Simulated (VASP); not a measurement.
# KNi under several levels and settings, part 2 of 5

Several runs on KNi, each with its own level, job or cell. The cell is invented: other elements were put on sites of a known structure type. It may not be a known or stable phase. Left out of this account: 1 further run (self-consistent run: it ended without a result to show).

VASP 6.6.1, plane waves and PAW; the level of theory is named at each step.

Still holding for the runs below: The cell holds one magnetic atom, so no antiferromagnetic order fits into it. The k-mesh is coarse for a metal.

So far, pressure (GPa): step 2 (relaxation of the start cell) 0.00649.

### 3. Second relaxation

Level of this step: PBE, spin-polarised from a ferromagnetic start (one magnetic atom a cell); plane waves and PAW (K_sv, Ni); invented cell (VASP).

The basis stayed that of the start cell while the cell moved. A rerun from the cell reached resets it; the error of the finite cutoff stays. The mesh changes with the cell too.

INCAR

```
SYSTEM = KNi
PREC = Accurate
ENCUT = 400
EDIFF = 1E-06
NELM = 100
ISMEAR = -1
SIGMA = 0.05
LREAL = .FALSE.
ALGO = Normal
GGA = PE
ISPIN = 2
MAGMOM = 0 1
LMAXMIX = 4
LORBIT = 11
LWAVE = .FALSE.
LCHARG = .FALSE.
IBRION = 2
NSW = 60
ISIF = 3
EDIFFG = -0.01
```

POSCAR

```
KNi
1.0
    2.1239505714     -2.1723302173      0.0000000000
    2.1239505714      2.1723302173      0.0000000000
    0.0000000000      0.0000000000      4.9759136914
K Ni
1 1
Direct
    0.5000000000      0.5000000000      0.5000000000
    0.0000000000      0.0000000000      0.0000000000
```

KPOINTS

```
Automatic mesh
0
Gamma
7 7 5
0 0 0
```

PAW data sets: K_sv and Ni (PBE family, release 64).

Run with:

```console
$ mpirun -np 1 vasp_std
```

The log of the run:

```text
[... set-up lines as in an earlier step ...]
 entering main loop
       N       E                     dE             d eps       ncg     rms          rms(c)
DAV:   1     0.107177310473E+03    0.10718E+03   -0.77277E+03  2712   0.114E+03
DAV:   2     0.161934106945E+01   -0.10556E+03   -0.10019E+03  2822   0.287E+02
DAV:   3    -0.472928177432E+01   -0.63486E+01   -0.62240E+01  4888   0.689E+01
DAV:   4    -0.493581969537E+01   -0.20654E+00   -0.20619E+00  3400   0.784E+00
DAV:   5    -0.493935086709E+01   -0.35312E-02   -0.35309E-02  4350   0.114E+00    0.994E+00
DAV:   6    -0.651274586682E+01   -0.15734E+01   -0.11707E+01  2734   0.464E+01    0.143E+01
DAV:   7    -0.456908593120E+01    0.19437E+01   -0.59917E+00  2988   0.301E+01    0.306E+00
DAV:   8    -0.459028826830E+01   -0.21202E-01   -0.37781E-01  3786   0.600E+00    0.353E+00
DAV:   9    -0.455980998362E+01    0.30478E-01   -0.11010E-01  3416   0.409E+00    0.860E-01
DAV:  10    -0.455877084410E+01    0.10391E-02   -0.10377E-02  3704   0.135E+00    0.300E-01
DAV:  11    -0.455902912064E+01   -0.25828E-03   -0.91653E-04  3202   0.308E-01    0.136E-01
DAV:  12    -0.455907748863E+01   -0.48368E-04   -0.15897E-04  3626   0.164E-01    0.856E-02
DAV:  13    -0.455907231383E+01    0.51748E-05   -0.98530E-05  3806   0.117E-01    0.235E-02
DAV:  14    -0.455907694731E+01   -0.46335E-05   -0.17339E-05  3492   0.374E-02    0.112E-02
DAV:  15    -0.455907683501E+01    0.11230E-06   -0.10215E-06  2680   0.107E-02
   1 F= -.45590768E+01 E0= -.45520659E+01  d E =-.455908E+01  mag=     0.1451
 curvature:   0.00 expect dE= 0.000E+00 dE for cont linesearch  0.000E+00
 trial: gam= 0.00000 g(F)=  0.488E-60 g(S)=  0.805E-03 ort = 0.000E+00 (trialstep = 0.100E+01)
 search vector abs. value=  0.805E-03
 bond charge predicted
       N       E                     dE             d eps       ncg     rms          rms(c)
DAV:   1    -0.457834722384E+01   -0.19270E-01   -0.19868E-01  2772   0.614E+00    0.147E+00
DAV:   2    -0.467494513703E+01   -0.96598E-01   -0.56818E-01  2928   0.988E+00    0.373E+00
DAV:   3    -0.455975936893E+01    0.11519E+00   -0.30354E-01  2940   0.714E+00    0.187E-01
DAV:   4    -0.455986715956E+01   -0.10779E-03   -0.88127E-03  3558   0.707E-01    0.255E-01
DAV:   5    -0.455973592184E+01    0.13124E-03   -0.10587E-03  3736   0.343E-01    0.755E-02
DAV:   6    -0.455975389117E+01   -0.17969E-04   -0.94226E-05  4898   0.670E-02    0.285E-02
DAV:   7    -0.455975888088E+01   -0.49897E-05   -0.12880E-05  4896   0.317E-02    0.165E-02
DAV:   8    -0.455976199074E+01   -0.31099E-05   -0.26531E-06  3662   0.130E-02    0.499E-03
DAV:   9    -0.455976264939E+01   -0.65865E-06   -0.46997E-07  1616   0.760E-03
   2 F= -.45597626E+01 E0= -.45529310E+01  d E =-.685814E-03  mag=     0.1417
[... from here on, the cycles between the ionic steps are left out ...]
   3 F= -.45600249E+01 E0= -.45533202E+01  d E =-.948108E-03  mag=     0.1395
   4 F= -.45598696E+01 E0= -.45533962E+01  d E =-.792794E-03  mag=     0.1357
   5 F= -.45600753E+01 E0= -.45534513E+01  d E =-.998468E-03  mag=     0.1381
   6 F= -.45600744E+01 E0= -.45534387E+01  d E =-.997520E-03  mag=     0.1383
   7 F= -.45601578E+01 E0= -.45535196E+01  d E =-.834473E-04  mag=     0.1384
   8 F= -.45603256E+01 E0= -.45536783E+01  d E =-.251232E-03  mag=     0.1387
   9 F= -.45602912E+01 E0= -.45536161E+01  d E =-.216882E-03  mag=     0.1392
 curvature:   1.71 expect dE= 0.381E-04 dE for cont linesearch  0.350E-04
 ZBRENT: bracketing found
 ZBRENT: interpolating
 opt :   8.1145  next Energy=    -4.560373 (dE=-0.299E-03)
 bond charge predicted
       N       E                     dE             d eps       ncg     rms          rms(c)
DAV:   1    -0.456358314352E+01   -0.32919E-02   -0.15301E-01  2796   0.353E+00    0.437E-01
DAV:   2    -0.456262593368E+01    0.95721E-03   -0.97986E-03  3468   0.146E+00    0.469E-01
DAV:   3    -0.456126809637E+01    0.13578E-02   -0.81640E-03  3228   0.119E+00    0.277E-01
DAV:   4    -0.456037579059E+01    0.89231E-03   -0.13703E-03  3648   0.545E-01    0.384E-02
DAV:   5    -0.456036951213E+01    0.62785E-05   -0.11208E-04  3430   0.144E-01    0.134E-02
DAV:   6    -0.456037050148E+01   -0.98935E-06   -0.69408E-06  3790   0.323E-02
  10 F= -.45603705E+01 E0= -.45537141E+01  d E =-.296147E-03  mag=     0.1389
 curvature:  -2.33 expect dE=-0.974E-06 dE for cont linesearch -0.418E-07
 trial: gam= 0.04017 g(F)=  0.961E-60 g(S)=  0.419E-06 ort =-0.119E-05 (trialstep = 0.261E+01)
 search vector abs. value=  0.451E-06
 reached required accuracy - stopping structural energy minimisation
```

The job ended after 3.8 min (1 MPI rank of AMD EPYC 7R43, shared host; peak memory 0.14 GiB).

Parts of OUTCAR (step 3):

```text
  LATTYP: Found a base centered orthorhombic cell.
 ALAT       =     4.2479011428
 B/A-ratio  =     1.0227781411
 C/A-ratio  =     1.1713817069

The static configuration has the point symmetry D_2h.

 Found     48 irreducible k-points:

   k-points           NKPTS =     48   k-points in BZ     NKDIM =     48   number of bands    NBANDS=     14

   ENCUT  =  400.0 eV  29.40 Ry    5.42 a.u.   4.95  4.95  8.11*2*pi/ulx,y,z

   NELECT =      19.0000    total number of electrons

 E-fermi :   2.9358

 spin component 1
 k-point     1 :       0.0000    0.0000    0.0000
  band No.  band energies     occupation
    ...
      6       1.5877      1.00000
      7       1.6998      1.00000
      8       2.5759      0.99925
      9       2.5771      0.99923
     10       2.7506      0.97594
     11       5.5544      0.00000
     12       5.6156      0.00000
     13       6.9193      0.00000
     14      11.7614      0.00000

 k-point     2 :       0.1429   -0.0000    0.0000
  band No.  band energies     occupation
    ...
      6       1.6554      1.00000
      7       1.8315      1.00000
      8       2.4568      0.99993
      9       2.5911      0.99899
     10       2.6880      0.99300
     11       5.5009      0.00000
     12       5.9622      0.00000
     13       7.2367      0.00000
     14      11.4944      0.00000

 k-point     3 :       0.2857    0.0000    0.0000
  band No.  band energies     occupation
    ...
      6       1.8200      1.00000
      7       2.1156      1.00000
      8       2.2212      1.00000
      9       2.5522      0.99953
     10       2.6239      0.99805
     11       5.2132      0.00000
     12       6.6502      0.00000
     13       7.0218      0.00000
     14      10.4219      0.00000

 k-point     4 :       0.4286   -0.0000    0.0000
  band No.  band energies     occupation
    ...
      6       2.0567      1.00000
      7       2.1121      1.00000
      8       2.4480      0.99994
      9       2.6128      0.99844
     10       2.6503      0.99669
     11       4.8046      0.00000
     12       4.8675      0.00000
     13       7.2835      0.00000
     14      10.2511      0.00000

  Total       -0.0003221      0.0004566     -0.0041302     -0.0000000      0.0000000      0.0000000
  in kB       -0.0113767      0.0161277     -0.1458998     -0.0000000      0.0000000      0.0000000
  external PRESSURE =      -0.0470496 kB  Pullay stress =       0.0000000 kB

  energy-cutoff  :      400.00
  volume of cell :       45.36
      direct lattice vectors                 reciprocal lattice vectors
     2.140666932 -2.144387077  0.000000000     0.233572067 -0.233166859  0.000000000
     2.140666932  2.144387077  0.000000000     0.233572067  0.233166859  0.000000000
     0.000000000  0.000000000  4.940230067     0.000000000  0.000000000  0.202419723

 POSITION                                       TOTAL-FORCE (eV/Angst)
 -----------------------------------------------------------------------------------
      2.14067      0.00000      2.47012         0.000000      0.000000      0.000000
      0.00000      0.00000      0.00000         0.000000     -0.000000      0.000000
 -----------------------------------------------------------------------------------
    total drift:                                0.000000      0.000000      0.000000

  FREE ENERGIE OF THE ION-ELECTRON SYSTEM (eV)
  ---------------------------------------------------
  free  energy   TOTEN  =        -4.5603705015 eV

  energy  without entropy=       -4.5470577889  energy(sigma->0) =       -4.55371415

 total charge
# of ion       s       p       d       tot
------------------------------------------
    1        1.984   5.569   0.071   7.625
    2        0.451   0.104   8.403   8.958
--------------------------------------------------
tot          2.435   5.673   8.474  16.582

 magnetization (x)
# of ion       s       p       d       tot
------------------------------------------
    1       -0.001  -0.001  -0.003  -0.005
    2       -0.005  -0.002   0.182   0.175
--------------------------------------------------
tot         -0.006  -0.003   0.179   0.169

[... 3 parts as in an earlier step ...]

[... 11 further parts left out ...]
```

The steps of the relaxation:

| step | energy less that of the first step (eV) | largest force (eV/Å) | pressure (GPa) | volume (Å³) |
| --- | --- | --- | --- | --- |
| 1 | 0.0000 | 0.0000 | -0.30 | 45.92 |
| 2 | -0.0007 | 0.0000 | -0.18 | 45.63 |
| 3 | -0.0009 | 0.0000 | -0.06 | 45.42 |
| 4 | -0.0008 | 0.0000 | 0.21 | 44.99 |
| 5 | -0.0010 | 0.0000 | 0.06 | 45.27 |
| 6 | -0.0010 | 0.0000 | 0.04 | 45.29 |
| 7 | -0.0011 | 0.0000 | 0.01 | 45.30 |
| 8 | -0.0012 | 0.0000 | -0.03 | 45.33 |
| 9 | -0.0012 | 0.0000 | 0.01 | 45.38 |
| 10 | -0.0013 | 0.0000 | 0.00 | 45.36 |

| conventional cell, symmetrised | before | after | change |
| --- | --- | --- | --- |
| a (Å) | 4.248 | 4.281 | +0.8 % |
| b (Å) | 4.345 | 4.289 | -1.3 % |
| c (Å) | 4.976 | 4.940 | -0.7 % |
| volume (Å³/atom) | 22.96 | 22.68 | -1.2 % |

Final coordinates:

```xyz
2
Lattice="2.1407 -2.1444 0.0000 2.1407 2.1444 0.0000 0.0000 0.0000 4.9402" Properties=species:S:1:pos:R:3 pbc="T T T"
K     2.1407    0.0000    2.4701
Ni    0.0000    0.0000    0.0000
```

Numbers from this step:

* irreducible k-points: 48
* free energy (TOTEN): -4.560 eV
* energy at zero smearing: -4.554 eV
* Fermi energy: 2.936 eV
* pressure: -0.004705 GPa
* moment of the cell, from the last line of the log: 0.1389 μB
* SCF cycles over all ionic steps: 83

Spin moment in the PAW sphere by atom:

| atom | spin moment in the PAW sphere (μB) |
| --- | --- |
| K1 | -0.005 |
| Ni2 | 0.175 |

It ends with forces that vanish by symmetry and a pressure of 0.00 GPa.

(Part 2 of 5 ends here.)

[Lines on the potential files, build, host, timing and source positions are cut from VASP's logs without a mark.]

[Logs are printed without paths, hosts, clocks, repeated set-up lines and the standing remarks that a program may print on its own settings, such as how far it seeks lower states.]

[Hosts, paths, dates, database ids (printed as entryN), source tags and the programs' standing remarks are cut or masked in the printed files.]

[A measured line is paired with the nearest computed mode of its activity, which favours agreement.]

[In band tables of VASP the shares of atoms and orbitals are scaled to a sum of 1 inside the atoms' spheres.]
